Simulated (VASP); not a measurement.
# TaO3 (Pm-3m) in VASP: notebook

One crystal, TaO3, is run at these levels: PBEsol; tasks: single point.

All numbers are computed with VASP 6.6.1; they aren't measurements. Logs are shortened: lines on timing, memory, paths and dates and some standing lists are left out, and cuts for length are marked.

## (1) The structure

It takes space group Pm-3m (No. 221, cubic). Conventional cell: a = 3.960 Å, b = 3.960 Å, c = 3.960 Å, α = 90.00°, β = 90.00°, γ = 90.00°. Around Ta (site symmetry m-3m) lie 6 O at 1.98 Å. O (site symmetry 4/mmm) is surrounded by 2 Ta at 1.98 Å.

The cell comes from a database or a generator and needn't be the stable form of this composition.

## (2) Single point, PBEsol

Contents of INCAR:

```
PREC = Accurate
ENCUT = 520
EDIFF = 1E-6
ISMEAR = 1
SIGMA = 0.25
LREAL = False
LASPH = True
NELM = 80
ALGO = Normal
ISIF = 2
LWAVE = False
LCHARG = True
GGA = PS
LELF = True
LVHAR = True
NBANDS = 22
```

Contents of KPOINTS:

```
Automatic mesh
0
Gamma
  5 5 5
```

Contents of POSCAR:

```
TaO3
1.0
    3.9603400000      0.0000000000      0.0000000000
    0.0000000000      3.9603400000      0.0000000000
    0.0000000000      0.0000000000      3.9603400000
Ta O
1 3
Direct
    0.5000000000      0.5000000000      0.5000000000
    0.0000000000      0.5000000000      0.5000000000
    0.5000000000      0.5000000000      0.0000000000
    0.5000000000      0.0000000000      0.5000000000
```

Potentials or basis: VASP PAW PBE potentials, release 64 (Ta_pv, O).

The run is started by

```console
cat potpaw_PBE.64/Ta_pv/POTCAR potpaw_PBE.64/O/POTCAR > POTCAR
mpirun -np 1 vasp_std > vasp.out
```

OUTCAR:

```text
PREC = Accurate
   ENCUT = 520
   EDIFF = 1E-6
   ISMEAR = 1
   LREAL = False
   LASPH = True
   NELM = 80
   ISIF = 2
   GGA = PS

 ion  position               nearest neighbor table
   1  0.500  0.500  0.500-   2 1.98   3 1.98   4 1.98   3 1.98   4 1.98   2 1.98
   2  0.000  0.500  0.500-   1 1.98   1 1.98
   3  0.500  0.500  0.000-   1 1.98   1 1.98
   4  0.500  0.000  0.500-   1 1.98   1 1.98

  LATTYP: Found a simple cubic cell.
 ALAT       =     3.9603400000

  Lattice vectors:

 A1 = (   3.9603400000,   0.0000000000,   0.0000000000)
 A2 = (   0.0000000000,   3.9603400000,   0.0000000000)
 A3 = (   0.0000000000,   0.0000000000,   3.9603400000)

Analysis of symmetry for initial positions (statically):
=====================================================================
 Subroutine PRICEL returns:
 Original cell was already a primitive cell.

 Routine SETGRP: Setting up the symmetry group for a
 simple cubic supercell.

 Subroutine GETGRP returns: Found 48 space group operations
 (whereof 48 operations were pure point group operations)
 out of a pool of 48 trial point group operations.

The static configuration has the point symmetry O_h .

Analysis of symmetry for dynamics (positions and initial velocities):
=====================================================================
 Subroutine PRICEL returns:
 Original cell was already a primitive cell.

 Routine SETGRP: Setting up the symmetry group for a
 simple cubic supercell.

 Subroutine GETGRP returns: Found 48 space group operations
 (whereof 48 operations were pure point group operations)
 out of a pool of 48 trial point group operations.

The dynamic configuration has the point symmetry O_h .

 Subroutine INISYM returns: Found 48 space group operations
 (whereof 48 operations are pure point group operations),
 and found     1 'primitive' translations

----------------------------------------------------------------------------------------

                                     Primitive cell

  volume of cell :      62.1151

  direct lattice vectors                    reciprocal lattice vectors
     3.960340000  0.000000000  0.000000000     0.252503573  0.000000000  0.000000000
     0.000000000  3.960340000  0.000000000     0.000000000  0.252503573  0.000000000
     0.000000000  0.000000000  3.960340000     0.000000000  0.000000000  0.252503573

  length of vectors
     3.960340000  3.960340000  3.960340000     0.252503573  0.252503573  0.252503573

  position of ions in fractional coordinates (direct lattice)
     0.500000000  0.500000000  0.500000000
     0.000000000  0.500000000  0.500000000
     0.500000000  0.500000000  0.000000000
     0.500000000  0.000000000  0.500000000

  ion indices of the primitive-cell ions
   primitive index   ion index
                 1           1
                 2           2
                 3           3
                 4           4

----------------------------------------------------------------------------------------

 KPOINTS: Automatic mesh

Automatic generation of k-mesh.
 Grid dimensions read from file:
 generate k-points for:    5    5    5

 Generating k-lattice:

  Cartesian coordinates                     Fractional coordinates (reciprocal lattice)
     0.050500715  0.000000000  0.000000000     0.200000000  0.000000000  0.000000000
     0.000000000  0.050500715  0.000000000     0.000000000  0.200000000  0.000000000
     0.000000000  0.000000000  0.050500715     0.000000000  0.000000000  0.200000000

  Length of vectors
     0.050500715  0.050500715  0.050500715

  Shift w.r.t. Gamma in fractional coordinates (k-lattice)
     0.000000000  0.000000000  0.000000000

 Subroutine IBZKPT returns following result:
 ===========================================

 Found     10 irreducible k-points:

 Following reciprocal coordinates:
            Coordinates               Weight
  0.000000  0.000000  0.000000      1.000000
  0.200000  0.000000  0.000000      6.000000
  0.400000  0.000000  0.000000      6.000000
  0.200000  0.200000  0.000000     12.000000
  0.400000  0.200000  0.000000     24.000000
  0.400000  0.400000  0.000000     12.000000
  0.200000  0.200000  0.200000      8.000000
  0.400000  0.200000  0.200000     24.000000
  0.400000  0.400000  0.200000     24.000000
  0.400000  0.400000  0.400000      8.000000
   k-points           NKPTS =     10   k-points in BZ     NKDIM =     10   number of bands    NBANDS=     22
   number of dos      NEDOS =    301   number of ions     NIONS =      4
   total plane-waves  NPLWV =  27000
   dimension x,y,z NGX =    30 NGY =   30 NGZ =   30
   dimension x,y,z NGXF=    60 NGYF=   60 NGZF=   60
   ions per type =               1   3
   NGX,Y,Z   is equivalent  to a cutoff of  12.59, 12.59, 12.59 a.u.
   NGXF,Y,Z  is equivalent  to a cutoff of  25.19, 25.19, 25.19 a.u.
 SYSTEM =  unknown system
   PREC   = accura    normal or accurate (medium, high low for compatibility)
   ISTART =      0    job   : 0-new  1-cont  2-samecut
   ICHARG =      2    charge: 1-file 2-atom 10-const
   ISPIN  =      1    spin polarized calculation?
   LNONCOLLINEAR =      F non collinear calculations
   LSORBIT =      F    spin-orbit coupling
   LASPH  =      T    aspherical Exc in radial PAW
   ENCUT  =  520.0 eV  38.22 Ry    6.18 a.u.   7.36  7.36  7.36*2*pi/ulx,y,z
   NELM   =     80;   NELMIN=  2; NELMDL= -5     # of ELM steps
   EDIFF  = 0.1E-05   stopping-criterion for ELM
   LREAL  =      F    real-space projection
   EDIFFG = 0.1E-04   stopping-criterion for IOM
   NSW    =      0    number of steps for IOM
   IBRION =     -1    ionic relax: 0-MD 1-quasi-New 2-CG
   NFREE  =      0    steps in history (QN), initial steepest desc. (CG)
   ISIF   =      2    stress and relaxation
   ISYM   =      2    0-nonsym 1-usesym 2-fastsym
   POTIM  = 0.5000    time-step for ionic-motion
   TEBEG  =    0.0;   TEEND  =   0.0 temperature during run
   PSTRESS=    0.0 pullay stress
   NELECT =      29.0000    total number of electrons
   NUPDOWN=      -1.0000    fix difference up-down
   EMIN   =  10.00;   EMAX   =-10.00  energy-range for DOS
   EFERMI =   0.00;   METHOD = LEGACY
   ISMEAR =     1;   SIGMA  =   0.25  broadening in eV -4-tet -1-fermi 0-gaus
   EFERMI_NEDOS =   21; number of points for ismear=-14 and -15
   IALGO  =     38    algorithm
   IMIX   =      4    mixing-type and parameters
     AMIX     =   0.40;   BMIX     =  1.00
     AMIX_MAG =   1.60;   BMIX_MAG =  1.00
  volume/ion in A,a.u.               =      15.53       104.79
  Fermi-wavevector in a.u.,A,eV,Ry     =   1.270014  2.399978 21.945305  1.612934
  Thomas-Fermi vector in A             =   2.403024
   LORBIT       =      0    0 simple, 1 ext, 2 COOP (PROOUT), +10 PAW based schemes
   GGA     = PS    functional components
   LHFCALC =     F    Hartree Fock is set to
   AEXX    =    0.0000 exact exchange contribution
   IVDW    =     0    specifies the selected vdW correction
   LEPSILON=     F    determine dielectric tensor
   LRPA    =     F    only Hartree local field effects (RPA)
 non-spin polarized calculation
 Methfessel and Paxton  Order N= 1 SIGMA  =   0.25
  energy-cutoff  :      520.00
  volume of cell :       62.12
 maximum number of plane-waves:      1743
 NGX is ok and might be reduce to    30
   NGX = 15   NGY = 15   NGZ = 15

 number of electron      28.9999984 magnetization

 Free energy of the ion-electron system (eV)
  ---------------------------------------------------
  ext. energy  EPLUGINS =         0.00000000
  ---------------------------------------------------
  free energy    TOTEN  =       -37.13864110 eV

  energy without entropy =      -37.17994324  energy(sigma->0) =      -37.15240848

 E-fermi :  -1.1801     XC(G=0):  -9.2686

 val. band max:       -1.2826737520   @ k =   0.4000   0.2000   0.2000
 cond. band min:      -0.8940252705   @ k =   0.4000   0.4000   0.4000
 fundamental gap:      0.3886484815
 Fermi energy:        -1.1800942504

 k-point     1 :       0.0000    0.0000    0.0000
  band No.  band energies     occupation
      1     -34.7039      2.00000
      2     -34.7039      2.00000
      3     -34.7039      2.00000
      4     -18.3304      2.00000
      5     -17.6276      2.00000
      6     -17.6276      2.00000
[... 14 lines left out ...]
     21       6.2963      0.00000
     22      12.9501      0.00000

 k-point     2 :       0.2000    0.0000    0.0000
  band No.  band energies     occupation
      1     -34.7383      2.00000
      2     -34.7026      2.00000
      3     -34.7026      2.00000
      4     -18.1979      2.00000
      5     -17.6216      2.00000
      6     -17.3743      2.00000
[... 14 lines left out ...]
     21       7.6817      0.00000
     22      11.9545      0.00000

 k-point     3 :       0.4000    0.0000    0.0000
  band No.  band energies     occupation
      1     -34.7931      2.00000
      2     -34.7006      2.00000
      3     -34.7006      2.00000
      4     -18.0913      2.00000
      5     -17.6127      2.00000
      6     -16.7672      2.00000
[... 14 lines left out ...]
     21       8.7387      0.00000
     22      10.7380      0.00000
[... 126 lines left out ...]
 k-point     9 :       0.4000    0.4000    0.2000
  band No.  band energies     occupation
      1     -34.7882      2.00000
      2     -34.7881      2.00000
      3     -34.7315      2.00000
      4     -17.4638      2.00000
      5     -16.7632      2.00000
      6     -16.7207      2.00000
[... 14 lines left out ...]
     21      11.2904      0.00000
     22      11.3311      0.00000

 k-point    10 :       0.4000    0.4000    0.4000
  band No.  band energies     occupation
      1     -34.7861      2.00000
      2     -34.7859      2.00000
      3     -34.7859      2.00000
      4     -16.7927      2.00000
      5     -16.7081      2.00000
      6     -16.7081      2.00000
[... 14 lines left out ...]
     21      11.5507      0.00000
     22      11.5727      0.00000

------------------------ aborting loop because EDIFF is reached ----------------------------------------

  FORCE on cell =-STRESS in cart. coord.  units (eV):
  Direction    XX          YY          ZZ          XY          YZ          ZX
  --------------------------------------------------------------------------------------
  -------------------------------------------------------------------------------------
  Total       -2.0219258     -2.0219258     -2.0219258     -0.0000000      0.0000000     -0.0000000
  in kB      -52.1528911    -52.1528911    -52.1528911     -0.0000000      0.0000000     -0.0000000
  external PRESSURE =     -52.1528911 kB  Pullay stress =       0.0000000 kB

 VOLUME and BASIS-vectors are now :
 -----------------------------------------------------------------------------
  energy-cutoff  :      520.00
  volume of cell :       62.12
      direct lattice vectors                 reciprocal lattice vectors
     3.960340000  0.000000000  0.000000000     0.252503573  0.000000000  0.000000000
     0.000000000  3.960340000  0.000000000     0.000000000  0.252503573  0.000000000
     0.000000000  0.000000000  3.960340000     0.000000000  0.000000000  0.252503573

 POSITION                                       TOTAL-FORCE (eV/Angst)
 -----------------------------------------------------------------------------------
      1.98017      1.98017      1.98017         0.000000      0.000000      0.000000
      0.00000      1.98017      1.98017         0.000000      0.000000      0.000000
      1.98017      1.98017      0.00000         0.000000      0.000000      0.000000
      1.98017      0.00000      1.98017         0.000000      0.000000      0.000000
 -----------------------------------------------------------------------------------
    total drift:                                0.000000      0.000000     -0.000000

  FREE ENERGIE OF THE ION-ELECTRON SYSTEM (eV)
  ---------------------------------------------------
  free  energy   TOTEN  =       -37.1386410971 eV

  energy  without entropy=      -37.1799432397  energy(sigma->0) =      -37.15240848
```

It took 8.6 s on 1 thread of AMD EPYC 9R45 (Zen 5), shared host; peak memory 0.14 GiB.

Results:

```
Free energy            : -37.1386 eV
Pressure               : -5.2 GPa
Band gap on the k mesh : none (metal or under the smearing width)
```

Caveat: the PAW data sets were made with another functional, which shifts forces and pressure a little; an odd number of electrons without spin polarisation forces a metal; a magnetic or distorted state may lie lower.

## (3) Single point, PBEsol

Contents of INCAR:

```
PREC     = Accurate       # precision mode
ENCUT    = 520            # plane-wave cutoff, eV
EDIFF    = 1E-6           # SCF threshold, eV
ISMEAR   = 1              # smearing method
SIGMA    = 0.15           # smearing width, eV
LREAL    = False          # projectors in reciprocal space
LASPH    = True           # aspherical terms in the spheres
NELM     = 80             # most SCF steps
ALGO     = Normal         # electronic algorithm
ISIF     = 2              # what is computed and relaxed
LWAVE    = False          # write WAVECAR
LCHARG   = True           # write CHGCAR
GGA      = PS             # functional
LELF     = True           # ELF
LVHAR    = True         
NBANDS   = 22             # bands
```

KPOINTS is that of step 2.

POSCAR is that of step 2.

Potentials or basis: VASP PAW PBE potentials, release 64 (Ta_pv, O).

The run is started by

```console
cat potpaw_PBE.64/Ta_pv/POTCAR potpaw_PBE.64/O/POTCAR > POTCAR
mpirun -np 1 vasp_std > vasp.out
```

OUTCAR:

```text
PREC = Accurate
   ENCUT = 520
   EDIFF = 1E-6
   ISMEAR = 1
   LREAL = False
   LASPH = True
   NELM = 80
   ISIF = 2
   GGA = PS

 ion  position               nearest neighbor table
   1  0.500  0.500  0.500-   2 1.98   3 1.98   4 1.98   3 1.98   4 1.98   2 1.98
   2  0.000  0.500  0.500-   1 1.98   1 1.98
   3  0.500  0.500  0.000-   1 1.98   1 1.98
   4  0.500  0.000  0.500-   1 1.98   1 1.98

  LATTYP: Found a simple cubic cell.
 ALAT       =     3.9603400000

[... 429 lines left out ...]

  FORCE on cell =-STRESS in cart. coord.  units (eV):
  Direction    XX          YY          ZZ          XY          YZ          ZX
  --------------------------------------------------------------------------------------
  -------------------------------------------------------------------------------------
  Total       -2.0028979     -2.0028979     -2.0028979      0.0000000      0.0000000     -0.0000000
  in kB      -51.6620896    -51.6620896    -51.6620896      0.0000000      0.0000000     -0.0000000
  external PRESSURE =     -51.6620896 kB  Pullay stress =       0.0000000 kB

 VOLUME and BASIS-vectors are now :
 -----------------------------------------------------------------------------
  energy-cutoff  :      520.00
  volume of cell :       62.12
      direct lattice vectors                 reciprocal lattice vectors
     3.960340000  0.000000000  0.000000000     0.252503573  0.000000000  0.000000000
     0.000000000  3.960340000  0.000000000     0.000000000  0.252503573  0.000000000
     0.000000000  0.000000000  3.960340000     0.000000000  0.000000000  0.252503573

 POSITION                                       TOTAL-FORCE (eV/Angst)
 -----------------------------------------------------------------------------------
      1.98017      1.98017      1.98017         0.000000      0.000000      0.000000
      0.00000      1.98017      1.98017         0.000000      0.000000      0.000000
      1.98017      1.98017      0.00000         0.000000      0.000000      0.000000
      1.98017      0.00000      1.98017         0.000000      0.000000      0.000000
 -----------------------------------------------------------------------------------
    total drift:                                0.000000      0.000000     -0.000000

  FREE ENERGIE OF THE ION-ELECTRON SYSTEM (eV)
  ---------------------------------------------------
  free  energy   TOTEN  =       -37.1504824404 eV

  energy  without entropy=      -37.1590676217  energy(sigma->0) =      -37.15334417
```

Run time: 8.6 s. Hardware: 1 thread of AMD EPYC 9R45 (Zen 5), shared host; peak memory 0.14 GiB.

What came out:

- Free energy: -37.1505 eV
- Pressure: -5.2 GPa
- Band gap on the k mesh: none (metal or under the smearing width)

Levels at points of the mesh, in eV from the Fermi level:
```
           k point  band 12  band 13  band 14  band 15  band 16  band 17  band 18  band 19
(0.00, 0.00, 0.00)    -0.48    -0.28    -0.28    -0.28     3.07     3.07     3.07     7.02
```

Caveat: the PAW data sets were made with another functional, which shifts forces and pressure a little; an odd number of electrons without spin polarisation forces a metal; a magnetic or distorted state may lie lower.
